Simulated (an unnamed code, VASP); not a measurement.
**Cross-check of CaS between VASP and the unnamed code**

Wanted: the spread between two codes on one cell, functional and k mesh. The cell is taken from a series of VASP runs on this material, whose earlier steps may have relaxed, scaled or displaced it; both programs get it as it stands.

Calculated with the unnamed code; plane waves, with VASP 6.6.1 beside it; band structure at HSE06.

## 1. The starting structure

Symmetry: Fm-3m, No. 225, cubic system. The conventional cell has a = 5.686 Å, b = 5.686 Å, c = 5.686 Å, α = 90.00°, β = 90.00°, γ = 90.00°. Nearest to Ca lie 6 S at 2.84 Å. S has 6 Ca at 2.84 Å nearest. Farther neighbours and most contacts between anions are not listed.

## 2. The unnamed code: band structure, HSE06

The unnamed code runs on its default PAW (the set named soft_2) files.

The same path points are solved in both programs, so levels can be compared one by one.

The input, input.yaml:

```yaml
crystal:
  lattice:
    - [0.0, 2.843, 2.843]
    - [2.843, 0.0, 2.843]
    - [2.843, 2.843, 0.0]
  atoms:
    - { symbol: Ca, position: [0.0, 0.0, 0.0] }
    - { symbol: S, position: [0.5, 0.5, 0.5] }
hamiltonian:
  xc: { exchange: pbe, correlation: pbe, exx: { coeff: 0.25, omega: 0.2 } }
  pseudopotentials: { kind: paw }
kpoints:
  mp_grid: { grid: [4, 4, 4] }
  band_path:
    path:
      - [0.0, 0.0, 0.0]
      - [0.5, 0.0, 0.5]
      - [0.5, 0.21429, 0.71429]
      - [0.41071, 0.33929, 0.75]
      - [0.16071, 0.16071, 0.32143]
      - [0.21429, 0.21429, 0.21429]
      - [0.55357, 0.39286, 0.55357]
      - [0.58929, 0.25, 0.66071]
      - [0.5, 0.28571, 0.71429]
      - [0.5, 0.5, 0.5]
      - [0.375, 0.375, 0.75]
      - [0.5, 0.0, 0.5]
    npoints: 1
scf:
  occupations: { method: gaussian, width: 0.02 }
  n_extra_bands: 7
output:
  forces: true
  stress: true
  eigenvalues: true
  write_density: true
  write_potential: true
  elf: true
  volumetric_format: npy
```

The run is started by

```
$ dft run input.yaml --threads 4 --pin off --max-ram 9216MiB --backend cpu --events-out ev --progress --plain --runs-dir out
```

Numbers of over 12 decimals in the logs are rounded to 6 here.

The log of the run:

```text
Warning: output.stress: scf.convergence.dr2_threshold = 1e-7 eV (the SCF's general default) is looser than the 2e-10 eV advised for a printed stress (1e-10 eV for each atom of the cell: 2). What an SCF threshold leaves in a stress goes as its square root, and in the free energy as the threshold itself, and one threshold admits the most on a small cell: [figures from the program's tests cut] Set scf.convergence.dr2_threshold to 2e-10 eV or tighter. The threshold is an SCF's pass mark: one that does not reach it within its budget of iterations ends unconverged, or closes short of it on a stop that the run arms, and scf.convergence.dr2_threshold's page says what that costs each kind of run
Warning: output.stress: scf.exx.energy_threshold = 1e-6 eV is looser than the 2e-8 eV advised for a stress under a hybrid functional (1e-8 eV for each atom of the cell: 2). Every SCF of the exchange loop can meet its threshold on dr2 while the loop round them stops early: no threshold on dr2 bounds what that leaves in the stress. Set scf.exx.energy_threshold to 2e-8 eV or tighter. The threshold is the loop's pass mark: a loop that does not reach it within its budget of cycles ends unconverged, and scf.exx.energy_threshold's page has the law
scf.n_extra_bands = 7 over 8 filled bands (N_el = 16.0): the run solves 15 bands
Engine: dft, aarch64-unknown-linux-gnu
Pseudopotentials: kind: paw
Pseudopotential: Ca, paw, valence charge 10, recommended cutoff 420 eV (normal), Ca.paw
Pseudopotential: S, paw, valence charge 6, recommended cutoff 420 eV (normal), S.paw
Functional definition: unnamed
  parameter a_1 = 0.25
  parameter omega_1 = 0.2/angstrom
  exchange = pbe_x + (-a_1)*pbe_x_sr(omega_1) + a_1*exact_x_sr(omega_1)
  correlation = pbe_c
Crystal: 2 atoms, lattice volume = 45.958 Å³
Basis set: ecut = 420 eV, 893 PW (Γ), exchange–correlation on 54×54×54 points (8 copies of the dense FFT grid, shifted against one another)
Bands: 15, of which v1, the nominal top of the filled ones, is band 8 counted from 1 (7 counted from 0)
Symmetry: 48 space group operations
Space group: Fm-3m (ITA 225), of the structure as read, at distance tolerance 3.6e-5 Å
k-points: 8 of 64
Non-local potential: Ca, projectors of the file, l = 0: 3, l = 1: 2, l = 2: 2
Non-local potential: S, projectors of the file, l = 0: 2, l = 1: 2, l = 2: 2
PAW form: soft (Blöchl's): semilocal exchange-correlation on the pseudo side does not see the compensation charge
PAW frozen core: Ca, regenerated for the run's functional, and the local potential with it (the file was generated under x = pbe(κ = 0.804, μ = 0.219515), c = pbe(β = 0.066725))
PAW frozen core: S, regenerated for the run's functional, and the local potential with it (the file was generated under x = pbe(κ = 0.804, μ = 0.219515), c = pbe(β = 0.066725))
PAW one-centre angular grid: Ca, 110 points (default); XC on 64 Gauss nodes
PAW one-centre angular grid: S, 110 points (default); XC on 64 Gauss nodes
Initial density: superposition of atomic densities (neutral atoms: chi_scale 0, normalization atom), corrected by the library's trained network
Initial wavefunctions: pseudopotential atomic-orbital guess
Functional: x = pbe(κ = 0.804, μ = 0.219515), c = pbe(β = 0.066725), warm-up for x = pbe(κ = 0.804, μ = 0.219515) + 0.25 (exact − pbe) at short range (hse, ω = 0.2 Å⁻¹), c = pbe(β = 0.066725)
SCF iter   1: F=—  HF=-2723.247767 eV  |F-HF|=—  |Δ(HF+E_count)|=         —  Δρ=4.64e-4  dr2=8.98e-5  ethr=1.77e-3  ⟨swp⟩=2.0  Hψ=918  notcnv=0
preconditioner: auto → none  [insulator: Δε(μ)=2.334 eV  Ē_g=17.415 eV  σ=0.020 eV  W_gap=1.00  n_scr=14 (ndim 8)  ℏωp=20.5 eV  f_vac=0.000  D(μ)=0.00/eV (n_scr^D=0)]
iter 2 solved again at ethr=3.24e-8 eV; its pass at ethr=5.61e-7 eV (dr2=5.19e-6 eV) is discarded
SCF iter   2: F=-2723.247795 eV  HF=-2723.247767 eV  |F-HF|=2.83e-5  |Δ(HF+E_count)|=   6.02e-7  Δρ=1.45e-4  dr2=5.17e-6  ethr=3.24e-8  ⟨swp⟩=2.4  Hψ=492  notcnv=0  defer=1
SCF 1 stopped early in 2 iterations: F = -2723.247795 eV  dr2 = 5.17e-6
  greatest PAW one-centre occupation: 0.995 electrons in one spin orbital (limit 2), on the Ca atom at site 0 (counted from 0), in its partial waves of l = 0
Initial density: handed on by an earlier stage of this run
Initial wavefunctions: those handed on with the density
Functional: x = pbe(κ = 0.804, μ = 0.219515) + 0.25 (exact − pbe) at short range (hse, ω = 0.2 Å⁻¹), c = pbe(β = 0.066725)
Exchange kernel: α = 0.2500, screened, ω = 0.2000 Å⁻¹, Wigner–Seitz truncation, v(0) = 1103.7257 eV·Å³, q-mesh 4×4×4, nearest image of the exchange supercell L = 16.08 Å, pair-density grid 15×15×15, without the augmentation charges, whose exchange is taken in its separable form by FFT convolution over the k-point mesh (sized by the pseudopotential files, 24×24×24 at the most), smooth part of the exact exchange by density-matrix convolution
Frozen-core exchange: fock
SCF iter   1: F=—  HF=-2724.800500 eV  |F-HF|=—  |Δ(HF+E_count)|=         —  Δρ=4.09e-3  dr2=1.38e-2  ethr=3.23e-7  ⟨swp⟩=9.9  Hψ=719  notcnv=0
preconditioner: auto → none  [insulator: Δε(μ)=3.485 eV  Ē_g=12.355 eV  σ=0.020 eV  W_gap=1.00  n_scr=14 (ndim 8)  ℏωp=15.5 eV  f_vac=0.000  D(μ)=0.00/eV (n_scr^D=0)]
SCF iter   2: F=—  HF=-2724.794885 eV  |F-HF|=—  |Δ(HF+E_count)|=   5.61e-3  Δρ=1.75e-3  dr2=1.36e-3  ethr=3.23e-7  ⟨swp⟩=4.5  Hψ=445  notcnv=0
SCF iter   3: F=—  HF=-2724.798116 eV  |F-HF|=—  |Δ(HF+E_count)|=   3.23e-3  Δρ=9.39e-4  dr2=3.68e-4  ethr=3.23e-7  ⟨swp⟩=4.4  Hψ=377  notcnv=0
SCF iter   4: F=—  HF=-2724.797993 eV  |F-HF|=—  |Δ(HF+E_count)|=   1.24e-4  Δρ=3.37e-4  dr2=5.27e-5  ethr=3.23e-7  ⟨swp⟩=3.0  Hψ=229  notcnv=0
SCF iter   5: F=—  HF=-2724.797983 eV  |F-HF|=—  |Δ(HF+E_count)|=   9.84e-6  Δρ=2.29e-5  dr2=5.80e-6  ethr=2.32e-7  ⟨swp⟩=2.8  Hψ=206  notcnv=0
SCF iter   6: F=—  HF=-2724.798022 eV  |F-HF|=—  |Δ(HF+E_count)|=   3.85e-5  Δρ=7.46e-5  dr2=4.83e-6  ethr=9.11e-10  ⟨swp⟩=4.8  Hψ=430  notcnv=0
SCF iter   7: F=-2724.798019 eV  HF=-2724.798020 eV  |F-HF|=1.02e-6  |Δ(HF+E_count)|=   1.69e-6  Δρ=6.92e-6  dr2=1.79e-7  ethr=9.11e-10  ⟨swp⟩=4.8  Hψ=289  notcnv=0
SCF 2 stopped early in 7 iterations: F = -2724.798019 eV  dr2 = 1.79e-7
  greatest PAW one-centre occupation: 0.996 electrons in one spin orbital (limit 2), on the Ca atom at site 0 (counted from 0), in its partial waves of l = 0
hybrid outer 1: dexx = +3.878e-3 eV, tail = 4.58e-6 eV
Exchange kernel: α = 0.2500, screened, ω = 0.2000 Å⁻¹, Wigner–Seitz truncation, v(0) = 1103.7257 eV·Å³, q-mesh 4×4×4, nearest image of the exchange supercell L = 16.08 Å, pair-density grid 15×15×15, without the augmentation charges, whose exchange is taken in its separable form by FFT convolution over the k-point mesh (sized by the pseudopotential files, 24×24×24 at the most), smooth part of the exact exchange by density-matrix convolution
Frozen-core exchange: fock
SCF iter   1: F=—  HF=-2724.798011 eV  |F-HF|=—  |Δ(HF+E_count)|=         —  Δρ=3.39e-5  dr2=2.65e-7  ethr=1.43e-7  ⟨swp⟩=4.4  Hψ=318  notcnv=0
preconditioner: auto → none  [insulator: Δε(μ)=3.419 eV  Ē_g=12.239 eV  σ=0.020 eV  W_gap=1.00  n_scr=14 (ndim 8)  ℏωp=15.5 eV  f_vac=0.000  D(μ)=0.00/eV (n_scr^D=0)]
SCF iter   2: F=—  HF=-2724.798011 eV  |F-HF|=—  |Δ(HF+E_count)|=   6.58e-8  Δρ=1.40e-5  dr2=2.17e-8  ethr=1.20e-9  ⟨swp⟩=3.1  Hψ=227  notcnv=0
SCF iter   3: F=-2724.798011 eV  HF=-2724.798011 eV  |F-HF|=1.34e-9  |Δ(HF+E_count)|=   3.53e-9  Δρ=1.64e-6  dr2=7.71e-9  ethr=9.60e-11  ⟨swp⟩=3.1  Hψ=241  notcnv=0
SCF 3 converged in 3 iterations: F = -2724.798011 eV  dr2 = 7.71e-9
  Residual-converged pass: ⟨swp⟩=2.6  Hψ=200  notcnv=0  max |occ|·‖R‖ = 2.3e-6 eV (tolerance 2.4e-6 eV)  dr2=7.78e-9  dr2_onsite=7.19e-11  max |Δocc| = 0.0e0
hybrid outer 2: dexx = +5.753e-8 eV, tail = 1.70e-8 eV, Δε = 8.97e-4 eV (about 6.08e-5 eV left of the loop's levels)
NSCF: frozen V_eff on 12 k-points
hybrid SCF converged: 2 outer / 10 inner (+2 warm-up), last move |dexx| = 5.75e-8 eV, tail = 1.70e-8 eV
Stability not checked: this state was not tested for a lower state beside it, because the functional holds exact exchange (a hybrid, or Hartree-Fock), whose exchange loop this test does not read (fock_operator; see scf.lower_state_search)
Free energy (F): -2724.798011 eV
Frozen-core exchange: fock
Harris-Foulkes:  -2724.798011 eV  (|F-HF|=1.34e-9)
Internal energy: -2724.798011 eV  (E = F + TS)
E sigma→0 (E₀):  -2724.798011 eV
Fermi energy:    7.091111 eV
--- Per-component energies (eV) ---
  E_band       = -162.095597
  E_kinetic    = 386.459191
  E_local      = -819.513079  (includes V_loc(G=0)·N_el)
  E_nonlocal   = 91.168633
  E_hartree    = 268.754389
  E_xc         = -188.788004
  E_vxc        = -207.576379  (∫ρ·V_xc dr)
  E_exx        = -40.430875  (= α·E_x^exact, valence–valence)
  E_paw        = -1467.068501  (= ΣΔE_a)
  E_vpaw       = -69.280776  (= ΣTr[D̂ρ^β])
  E_aug_tail   = -0.000004  (compensation charges beyond the density's cutoff)
  E_ewald      = -955.134092
  E_core_change = -0.245671  (= ΣΔE_core)
  E_smearing   = -0.000000  (= −TS)
  E_closure    = 0.000001  (closes the sum)
  Σ components = -2724.798011   (vs F -2724.798011, Δ=0.00e0)
--- Forces (eV/Å), atoms counted from 1 ---
  atom   1  Ca    -0.00000000     0.00000000    -0.00000000
  atom   2  S      0.00000000    -0.00000000     0.00000000
  max |Σ_I F_I| component: 3.62e-30 eV/Å
--- Stress (GPa, compression-positive) ---
        0.478961       0.000000       0.000000
       -0.000000       0.478961       0.000000
       -0.000000       0.000000       0.478961
  P = ⅓ Tr σ = 0.4790 GPa (4.790 kbar)
--- Band table (eV; the first three rows and the last of 8) ---
  k-point 0: bands = [... 4 lower, -7.1352, 5.3816, 5.3816, 5.3816, 10.6190, 10.8787, 10.8787, 10.8787, ... 3 higher]
  k-point 1: bands = [... 4 lower, -6.7043, 3.4122, 4.6866, 4.6866, 10.8646, 11.7940, 11.7940, 12.9411, ... 3 higher]
  k-point 2: bands = [... 4 lower, -6.2161, 1.9826, 4.1552, 4.1552, 11.5910, 13.0729, 13.3077, 13.3077, ... 3 higher]
  k-point 7: bands = [... 4 lower, -6.2919, 3.4068, 3.4068, 3.6969, 11.5497, 11.5497, 12.7744, 13.5087, ... 3 higher]
```

Run time: 9.7 s. Hardware: 4 threads of Arm Neoverse V2, shared host; peak memory 0.54 GiB; 34 s of CPU time.

In the SCF lines HF is the Harris–Foulkes energy and dr2 the Hartree energy of the density residual, in eV; the loop may stop once dr2 is under the threshold and the program's other checks hold. Hψ counts applications of the Hamiltonian.

## 3. VASP: band structure, HSE06

The same cell, functional, mesh and smearing now go to VASP, with its own data sets and cutoff.

Lines of VASP's logs that name or quote its potential files are left out.

The run reads the wave functions of an earlier VASP run, which isn't shown here.

The input, INCAR:

```
SYSTEM = CaS
PREC = Accurate
ENCUT = 400
EDIFF = 1E-06
NELM = 100
ISMEAR = 0
SIGMA = 0.02
LREAL = .FALSE.
ALGO = Normal
LHFCALC = .TRUE.
AEXX = 0.25
GGA = PE
HFSCREEN = 0.2
LASPH = .TRUE.
NBANDS = 14
PRECFOCK = Fast
LORBIT = 11
LWAVE = .FALSE.
LCHARG = .FALSE.
KPAR = 4
ISIF = 2
```

The input, POSCAR:

```
CaS
1.0
    0.0000000000      2.8430000000      2.8430000000
    2.8430000000      0.0000000000      2.8430000000
    2.8430000000      2.8430000000      0.0000000000
Ca S
1 1
Direct
    0.0000000000      0.0000000000      0.0000000000
    0.5000000000      0.5000000000      0.5000000000
```

The input, KPOINTS:

```
Automatic mesh
0
Gamma
4 4 4
0 0 0
```

The input, KPOINTS_OPT:

```
Line mode
8
Line-mode
Reciprocal
  0.00000000   0.00000000   0.00000000 GAMMA
  0.50000000   0.00000000   0.50000000 X

  0.50000000   0.00000000   0.50000000 X
  0.50000000   0.25000000   0.75000000 W

  0.50000000   0.25000000   0.75000000 W
  0.37500000   0.37500000   0.75000000 K

  0.37500000   0.37500000   0.75000000 K
  0.00000000   0.00000000   0.00000000 GAMMA

  0.00000000   0.00000000   0.00000000 GAMMA
  0.50000000   0.50000000   0.50000000 L

  0.50000000   0.50000000   0.50000000 L
  0.62500000   0.25000000   0.62500000 U

  0.62500000   0.25000000   0.62500000 U
  0.50000000   0.25000000   0.75000000 W

  0.50000000   0.25000000   0.75000000 W
  0.50000000   0.50000000   0.50000000 L

  0.50000000   0.50000000   0.50000000 L
  0.37500000   0.37500000   0.75000000 K

  0.62500000   0.25000000   0.62500000 U
  0.50000000   0.00000000   0.50000000 X
```

PAW data sets: Ca_sv and S (PBE family, release 64).

The run is started by

```
$ mpirun -np 4 vasp_std
```

The log of the run:

```text
[banner, memory and clock lines left out]
running    4 mpi-ranks, on    1 nodes
 distrk:  each k-point on    1 cores,    4 groups
 distr:  one band on    1 cores,    1 groups

 POSCAR found type information on POSCAR CaS
 POSCAR found :  2 types and       2 ions
 LDA part: xc-table for (Slater+PW92), standard interpolation
 found WAVECAR, reading the header
 POSCAR, INCAR and KPOINTS ok, starting setup
 FFT: planning ... GRIDC
 FFT: planning ... GRID_SOFT
 FFT: planning ... GRID
 reading WAVECAR
 the WAVECAR file was read successfully
 initial charge from wavefunction
 entering main loop
       N       E                     dE             d eps       ncg     rms          rms(c)
DAV:   1    -0.116698829502E+02   -0.11670E+02   -0.18403E-01   254   0.366E+00    0.111E+00
DAV:   2    -0.116708742177E+02   -0.99127E-03   -0.14955E-02   254   0.112E+00    0.751E-01
DAV:   3    -0.116695704908E+02    0.13037E-02   -0.17576E-03   274   0.397E-01    0.490E-01
DAV:   4    -0.116693273396E+02    0.24315E-03   -0.45714E-04   344   0.182E-01    0.299E-01
DAV:   5    -0.116692412553E+02    0.86084E-04   -0.62156E-05   306   0.636E-02    0.160E-01
DAV:   6    -0.116692080899E+02    0.33165E-04   -0.18166E-05   284   0.296E-02    0.776E-02
DAV:   7    -0.116691973446E+02    0.10745E-04   -0.58396E-06   278   0.164E-02    0.355E-02
DAV:   8    -0.116691939056E+02    0.34390E-05   -0.14290E-06   222   0.957E-03    0.165E-02
DAV:   9    -0.116691928526E+02    0.10530E-05   -0.60448E-07   184   0.676E-03    0.733E-03
DAV:  10    -0.116691925955E+02    0.25710E-06   -0.27251E-07   148   0.451E-03
   1 F= -.11669193E+02 E0= -.11669193E+02  d E =-.705181E-12
 Start KPOINTS_OPT (optional k-point list driver)
k-point batch [1-8\80]
       N       E                     dE             ncg
DAV:   1    -0.682872670623E+03   -0.26384E+04      224
DAV:   2    -0.162210668180E+04   -0.93923E+03      278
DAV:   3    -0.168019694486E+04   -0.58090E+02      310
DAV:   4    -0.168225667646E+04   -0.20597E+01      326
DAV:   5    -0.168229699144E+04   -0.40315E-01      296
DAV:   6    -0.168229767674E+04   -0.68530E-03      320
DAV:   7    -0.168229769085E+04   -0.14115E-04      260
DAV:   8    -0.168229769100E+04   -0.14424E-06      184
[...]
k-point batch [73-80\80]
       N       E                     dE             ncg
DAV:   1    -0.757973011948E+03   -0.50228E+04      224
DAV:   2    -0.165832473007E+04   -0.90035E+03      272
DAV:   3    -0.171065412724E+04   -0.52329E+02      290
DAV:   4    -0.171237345833E+04   -0.17193E+01      336
DAV:   5    -0.171240066132E+04   -0.27203E-01      272
DAV:   6    -0.171240101942E+04   -0.35810E-03      336
DAV:   7    -0.171240102623E+04   -0.68046E-05      240
DAV:   8    -0.171240102630E+04   -0.74886E-07      208
```

Hardware: 4 MPI ranks of AMD EPYC 9R45 (Zen 5), shared host.

(Part 1 of 2 ends here.)

[Lines on the potential files, build, host, timing and source positions are cut from VASP's logs without a mark.]

[Logs are printed without paths, hosts, clocks, repeated set-up lines and the standing remarks that a program may print on its own settings, such as how far it seeks lower states.]

[Hosts, paths, dates, database ids (printed as entryN), source tags and the programs' standing remarks are cut or masked in the printed files.]
